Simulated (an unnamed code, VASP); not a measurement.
## CaMn2Bi2: VASP beside the unnamed code

Wanted: the spread between two codes on one cell, functional and k mesh. The structure shown comes from an earlier run, which isn't shown and may have moved the atoms alone.

Method: plane waves, with VASP 6.6.1 beside it; PBEsol, in the unnamed code.

## (1) Set-up

Symmetry: P-3m1, No. 164, trigonal system. Conventional cell: a = 4.447 Å, b = 4.447 Å, c = 7.597 Å, α = 90.00°, β = 90.00°, γ = 120.00°. Nearest to Ca lie 6 Bi at 3.20 Å. Nearest to Mn lie 4 Bi at 2.68 to 2.79 Å. Nearest to Bi lie 4 Mn at 2.68 to 2.79 Å and 3 Ca at 3.20 Å. Farther neighbours are not listed.

Structure file:

```cif
data_structure
_symmetry_space_group_name_H-M 'P-3m1'
_symmetry_Int_Tables_number 164
_cell_length_a 4.4471
_cell_length_b 4.4471
_cell_length_c 7.5966
_cell_angle_alpha 90.000
_cell_angle_beta 90.000
_cell_angle_gamma 120.000
_cell_volume 130.11
loop_
_atom_site_label
_atom_site_type_symbol
_atom_site_symmetry_multiplicity
_atom_site_Wyckoff_symbol
_atom_site_fract_x
_atom_site_fract_y
_atom_site_fract_z
_atom_site_occupancy
Ca1 Ca 1 a 0.00000 0.00000 0.00000 1
Mn1 Mn 2 d 0.66667 0.33333 0.60487 1
Bi1 Bi 2 d 0.66667 0.33333 0.25214 1
```

## (2) the unnamed code: elastic constants, PBEsol

The unnamed code runs on its default PAW (the set named soft_2) files.

Elastic constants are differences of stresses under small strains, so they test the stress and the mesh.

Input file input.yaml:

```yaml
crystal:
  lattice:
    - [4.4470852211, 0.0, 0.0]
    - [-2.2235426106, 3.8512887743, 0.0]
    - [0.0, 0.0, 7.5966236156]
  atoms:
    - { symbol: Ca, position: [0.0, 0.0, 9.02e-08] }
    - { symbol: Mn, position: [0.6666666667, 0.3333333333, 0.6048443523], spin: 4.17 }
    - { symbol: Mn, position: [0.3333333333, 0.6666666667, 0.3951555996], spin: -4.17 }
    - { symbol: Bi, position: [0.6666666667, 0.3333333333, 0.252158098] }
    - { symbol: Bi, position: [0.3333333333, 0.6666666667, 0.7478418598] }
kpoints:
  mp_grid: { grid: [6, 6, 2] }
hamiltonian:
  xc: pbesol
scf:
  occupations: { method: gaussian, width: 0.01 }
output:
  forces: true
  stress: true
  eigenvalues: true
  populations: true
magnetization:
  spin_polarized: true
elastic:
  mode: relaxed_ion
  stencil: two_point
```

Launch:

```console
$ dft run input.yaml --threads 8 --pin off --max-ram 16384MiB --backend cpu --events-out ev --progress --plain --runs-dir out
```

Numbers of over 12 decimals in the logs are rounded to 6 here.

The log of the run:

```text
Engine: dft, aarch64-unknown-linux-gnu
Pseudopotentials: kind: paw
Pseudopotential: Ca, paw, valence charge 10, recommended cutoff 420 eV (normal), Ca.paw
Pseudopotential: Mn, paw, valence charge 15, recommended cutoff 420 eV (normal), Mn.paw
Pseudopotential: Bi, paw, valence charge 15, recommended cutoff 420 eV (normal), Bi.paw
Functional definition: PBEsol
  exchange = pbesol_x
  correlation = pbesol_c
Crystal: 5 atoms, lattice volume = 130.107 Å³
Basis set: ecut = 420 eV, 2575 PW (Γ), exchange–correlation on 60×60×108 points (8 copies of the dense FFT grid, shifted against one another)
Bands: 48, of which v1, the nominal top of the filled ones, is band 35 counted from 1 (34 counted from 0)
Symmetry: 6 space group operations
Space group: P3m1 (ITA 156), of the structure as read, at distance tolerance 5.1e-5 Å
Magnetic group: BNS 164.87 (UNI 1317), of the structure as read, at distance tolerance 5.1e-5 Å
k-points: 14 of 72 (time reversal used)
Non-local potential: Ca, projectors of the file, l = 0: 3, l = 1: 2, l = 2: 2
Non-local potential: Mn, projectors of the file, l = 0: 3, l = 1: 2, l = 2: 3, l = 3: 1
Non-local potential: Bi, projectors of the file, l = 0: 2, l = 1: 2, l = 2: 2, l = 3: 2
PAW form: soft (Blöchl's): semilocal exchange-correlation on the pseudo side does not see the compensation charge
PAW frozen core: Ca, regenerated for the run's functional, and the local potential with it (the file was generated under x = pbe(κ = 0.804, μ = 0.219515), c = pbe(β = 0.066725))
PAW frozen core: Mn, regenerated for the run's functional, and the local potential with it (the file was generated under x = pbe(κ = 0.804, μ = 0.219515), c = pbe(β = 0.066725))
PAW frozen core: Bi, regenerated for the run's functional, and the local potential with it (the file was generated under x = pbe(κ = 0.804, μ = 0.219515), c = pbe(β = 0.066725))
PAW one-centre angular grid: Ca, 110 points (default); XC on 64 Gauss nodes
PAW one-centre angular grid: Mn, 590 points (default); XC on 64 Gauss nodes
PAW one-centre angular grid: Bi, 590 points (default); XC on 64 Gauss nodes
Initial density: superposition of atomic densities (chi_scale 0.1, normalization cell, long waves kept (reshape's long-wave potential 0.06 eV rms))
Starting moments: Σ|m| = 8.34 μB on 2 of 5 sites
Starting magnetic order: antiferromagnet; an inversion exchanges its spin sublattices: spin-degenerate at every k-point
Initial wavefunctions: pseudopotential atomic-orbital guess
Functional: x = pbesol(κ = 0.804, μ = 0.123457), c = pbesol(β = 0.046)
SCF 1 converged in 14 iterations: F = -34015.197888 eV  dr2 = 5.88e-8
  greatest PAW one-centre occupation: 1.003 electrons in one spin orbital (limit 2), on the Mn atom at site 2 (counted from 0), in its partial waves of l = 1
a single point of the input's cell can leave the moments in the input for a lower state (scf.lower_state_search): this run first made a single point of its cell. This run's own SCFs start from the density of the state that the single point found, with the moments in the input. The single point stayed on the moments in the input.
Initial density: read from a saved state, or passed on in memory by an earlier SCF of this step, an earlier step, the calling program or the single point that the run made first
Stability of the state it starts from, as read at its close in the collinear treatment: not read negative (Ritz values of 1 − χ₀K, real part plus size of imaginary part, from 0.87 to 1.0, by its mixing steps under the symmetry group of the SCF that read it); its run was given moments
Starting moments: Σ|m| = 8.34 μB on 2 of 5 sites; this step starts from the density that it was given
iter 1 solved again at ethr=1.35e-6 eV; its pass at ethr=3.10e-3 eV (dr2=9.44e-4 eV) is discarded
SCF iter   1: F=—  HF=-34015.197889 eV  |F-HF|=—  |Δ(HF+E_count)|=         —  Δρ=8.31e-7 (↑7.81e-7 ↓8.31e-7)  dr2=2.43e-9  dr2_m=1.23e-10  M=0.000 μB ∫|m|=8.484 μB  β_m=0.65  ethr=1.35e-6  ⟨swp⟩=4.3  Hψ=9678  notcnv=0
eigensolver tolerance schedule: the retry pair's looser diagonalisation over-reported the residual by 387866.99 of it (diagonalisation noise at an unbounded share of the residual, at the tolerance the schedule requests for it); recorded, not acted on — ethr = c·dr2/N_el stays at c = 1.0e-1
preconditioner: auto → Kerker (q_TF=auto, 2.255 Å⁻¹)  [metal: Δε(μ)=0.011 eV  Ē_g=15.771 eV  σ=0.010 eV  W_gap=0.47  n_scr=22 (ndim 8)  ℏωp=23.5 eV  f_vac=0.011  D(μ)=7.75/eV (n_scr^D=84)]
spin=Collinear: Kerker preconditioning applied to the charge; magnetization (m = ρ↑ − ρ↓) channel mixes plain (no charge-response kernel on spin).
[...]
SCF iter  12: F=—  HF=-34015.197862 eV  |F-HF|=—  |Δ(HF+E_count)|=  1.46e-11  Δρ=9.34e-9 (↑8.22e-9 ↓9.34e-9)  dr2=4.61e-13  dr2_m=2.09e-14  M=0.000 μB ∫|m|=8.485 μB  β_m=0.98  ethr=1.00e-12  ⟨swp⟩=4.0  Hψ=7703  notcnv=0
SCF iter  13: F=-34015.197862 eV  HF=-34015.197862 eV  |F-HF|=7.28e-12  |Δ(HF+E_count)|=  7.28e-12  Δρ=2.41e-9 (↑1.11e-9 ↓2.41e-9)  dr2=1.68e-14  dr2_m=1.53e-15  M=0.000 μB ∫|m|=8.485 μB  ethr=1.00e-12  ⟨swp⟩=2.0  Hψ=6655  notcnv=0
SCF 32 converged in 13 iterations: F = -34015.197862 eV  dr2 = 1.68e-14
[...]
SCF 33 converged in 2 iterations: F = -34015.197862 eV  dr2 = 6.25e-15
SCF converged after 12 iterations
Magnetization: 0.0000 μB (35.0000 up, 35.0000 down)
Absolute magnetization: 8.4905 μB (∫|ρ↑−ρ↓|, with the PAW one-centre terms)
Spin contamination: 4.2255 ħ² per cell (⟨S²⟩ above its minimum at these occupations)
Per-site moments (μB) at R_I (Å): [(5.597273126869432e-8, 1.321350), (3.791259, 1.105306), (-3.791258, 1.105306), (0.00132112, 1.105306), (-0.00132111, 1.105306)]
Free energy (F): -34015.197889 eV
Harris-Foulkes:  -34015.197889 eV  (|F-HF|=1.46e-11)
Internal energy: -34015.197501 eV  (E = F + TS)
E sigma→0 (E₀):  -34015.197695 eV
Entropy (-TS):   -0.000388 eV (-0.078 meV/atom)
Fermi energy:    10.467091 eV
--- Per-component energies (eV) ---
  E_band       = -938.040525
  E_kinetic    = 1491.109287
  E_local      = -9268.615742  (includes V_loc(G=0)·N_el)
  E_nonlocal   = 1685.879419
  E_hartree    = 3573.978925
  E_xc         = -656.831522
  E_vxc        = -742.399111  (∫ρ·V_xc dr)
  E_paw        = -24408.776362  (= ΣΔE_a)
  E_vpaw       = -1251.971289  (= ΣTr[D̂ρ^β])
  E_aug_tail   = -0.000946  (compensation charges beyond the density's cutoff)
  E_ewald      = -6432.578158
  E_core_change = 0.637599  (= ΣΔE_core)
  E_smearing   = -0.000388  (= −TS)
  E_closure    = 0.000000  (closes the sum)
  Σ components = -34015.197889   (vs F -34015.197889, Δ=0.00e0)
--- Forces (eV/Å), atoms counted from 1 ---
  atom   1  Ca     0.00000000     0.00000000    -0.00000052
  atom   2  Mn     0.00000000     0.00000000     0.00000608
  atom   3  Mn    -0.00000000    -0.00000000    -0.00000605
  atom   4  Bi     0.00000000     0.00000000     0.00000565
  atom   5  Bi    -0.00000000    -0.00000000    -0.00000514
  max |Σ_I F_I| component: 1.76e-8 eV/Å
--- Stress (GPa, compression-positive) ---
        0.000309       0.000000      -0.000000
        0.000000       0.000309      -0.000000
       -0.000000      -0.000000       0.013946
  P = ⅓ Tr σ = 0.0049 GPa (0.049 kbar)
--- Band table (eV; the first three rows and the last of 28) ---
  k-point 0 ↑: bands = [... 31 lower, 8.9487, 9.7967, 10.4868, 10.4868, 11.1577, 11.1577, 11.4276, 11.9756, ... 9 higher]
  k-point 1 ↑: bands = [... 31 lower, 9.1062, 9.1062, 10.2818, 10.2818, 11.2811, 11.2883, 11.2883, 12.2678, ... 9 higher]
  k-point 2 ↑: bands = [... 31 lower, 8.8812, 9.3468, 9.6918, 10.1271, 10.7083, 11.1902, 11.5600, 12.0903, ... 9 higher]
  k-point 13 ↓: bands = [... 31 lower, 7.8857, 8.1199, 8.9176, 8.9729, 10.7583, 10.8281, 11.1169, 11.3980, ... 9 higher]
--- Elastic constants: 3 strain directions × 2 members + reference (group order 6) ---
  dense FFT box of the reference and of every strained cell: 30×30×54
  strains applied: 11, 33, 23; error gains: componentwise 1.00 (the most a stress slope's error grows in a printed constant), spectral 1.41 (1 for all six strains in a standard setting)
  reference relaxed by the batch: 3 steps; max|allowed force component| 1.72e-3 eV/Å at the deck's positions, 6.06e-6 at the last accepted step, 6.07e-6 by the solve of record
  largest displacement 1.6e-4 Å; the constants are those of the deck's cell at these positions:
  atoms:
    - { symbol: Ca, position: [0, 0, 2.5198062728654374e-8] }
    - { symbol: Mn, position: [0.666667, 0.333333, 0.604865] }
    - { symbol: Mn, position: [0.333333, 0.666667, 0.395135] }
    - { symbol: Bi, position: [0.666667, 0.333333, 0.252139] }
    - { symbol: Bi, position: [0.333333, 0.666667, 0.747861] }
  C = ∂σ_k/∂η_j (tension-positive GPa; Voigt order 11 22 33 23 13 12):
        65.319     25.880     32.735     10.107     -0.000      0.000
        25.880     65.319     32.735    -10.107      0.000     -0.000
        32.612     32.612     71.497     -0.000     -0.000     -0.000
         9.921     -9.921     -0.000     20.674     -0.000      0.000
        -0.000      0.000     -0.000      0.000     20.674      9.921
         0.000      0.000      0.000      0.000     10.107     19.719
  reference stress σ⁰ (GPa):     -0.000     -0.000     -0.014      0.000      0.000     -0.000
  C* (energy form; C + prestress term) asymmetry max|C*_kj − C*_jk| = 1.855e-1 GPa — a small one proves nothing (zero by symmetry where the batch's group is 432, −43m or m−3m); a large one is finite-difference/SCF noise where every solve meets its electron count
  moduli (Voigt/Reuss/Hill, GPa): K = 42.73/42.37/42.55   G = 19.61/15.56/17.59   E = 46.37   ν = 0.318
  mechanically stable: yes (min eigenvalue of sym C = 10.17 GPa)
  strain η (Voigt 11):  stress-route row diagonal C_11 = 65.32 GPa, energy-path curvature d²(F+E_count+ΔE)/dδ²/Ω₀ = 65.74 GPa
         δ    σ_11 (GPa)             F (eV)   n_scf  n_hpsi   n_pw
    -2.000e-3      -0.1333      -34015.1977841       2   18671   2567   relax 6 steps, max|allowed force component| 2.05e-7 eV/Å
     2.000e-3       0.1280      -34015.1977892       2   18688   2583   relax 4 steps, max|allowed force component| 6.00e-6 eV/Å
  strain η (Voigt 33):  stress-route row diagonal C_33 = 71.50 GPa, energy-path curvature d²(F+E_count+ΔE)/dδ²/Ω₀ = 71.55 GPa
         δ    σ_33 (GPa)             F (eV)   n_scf  n_hpsi   n_pw
    -2.000e-3      -0.1573      -34015.1977504       2   10096   2575   relax 3 steps, max|allowed force component| 1.01e-5 eV/Å
     2.000e-3       0.1287      -34015.1977981       2   10058   2587   relax 3 steps, max|allowed force component| 4.68e-6 eV/Å
  strain η (Voigt 23):  stress-route row diagonal C_44 = 20.67 GPa, energy-path curvature d²(F+E_count+ΔE)/dδ²/Ω₀ = 20.66 GPa
         δ    σ_23 (GPa)             F (eV)   n_scf  n_hpsi   n_pw
    -2.000e-3      -0.0413      -34015.1978617       2   18750   2581   relax 4 steps, max|allowed force component| 7.68e-6 eV/Å
     2.000e-3       0.0414      -34015.1978619       2   18745   2581   relax 2 steps, max|allowed force component| 3.82e-5 eV/Å
--- Löwdin populations: 5 sites ---
  site symbol       q [e]    m [muB]
     0     Ca      8.4131     0.0000
     1     Mn     14.2437     4.0651
     2     Mn     14.2437    -4.0651
     3     Bi     16.2115    -0.0397
     4     Bi     16.2115     0.0397
  spilling = 0.009663 (of n_electrons = 70.000000)
```

Run time: 1.7 min. Hardware: 8 threads of Arm Neoverse V2, shared host; peak memory 0.81 GiB.

(Part 1 of 3 ends here.)

[Lines on the potential files, build, host, timing and source positions are cut from VASP's logs without a mark.]

[Logs are printed without paths, hosts, clocks, repeated set-up lines and the standing remarks that a program may print on its own settings, such as how far it seeks lower states.]

[Hosts, paths, dates, database ids (printed as entryN), source tags and the programs' standing remarks are cut or masked in the printed files.]

[VASP runs that did not converge can be left out without a line of their own.]
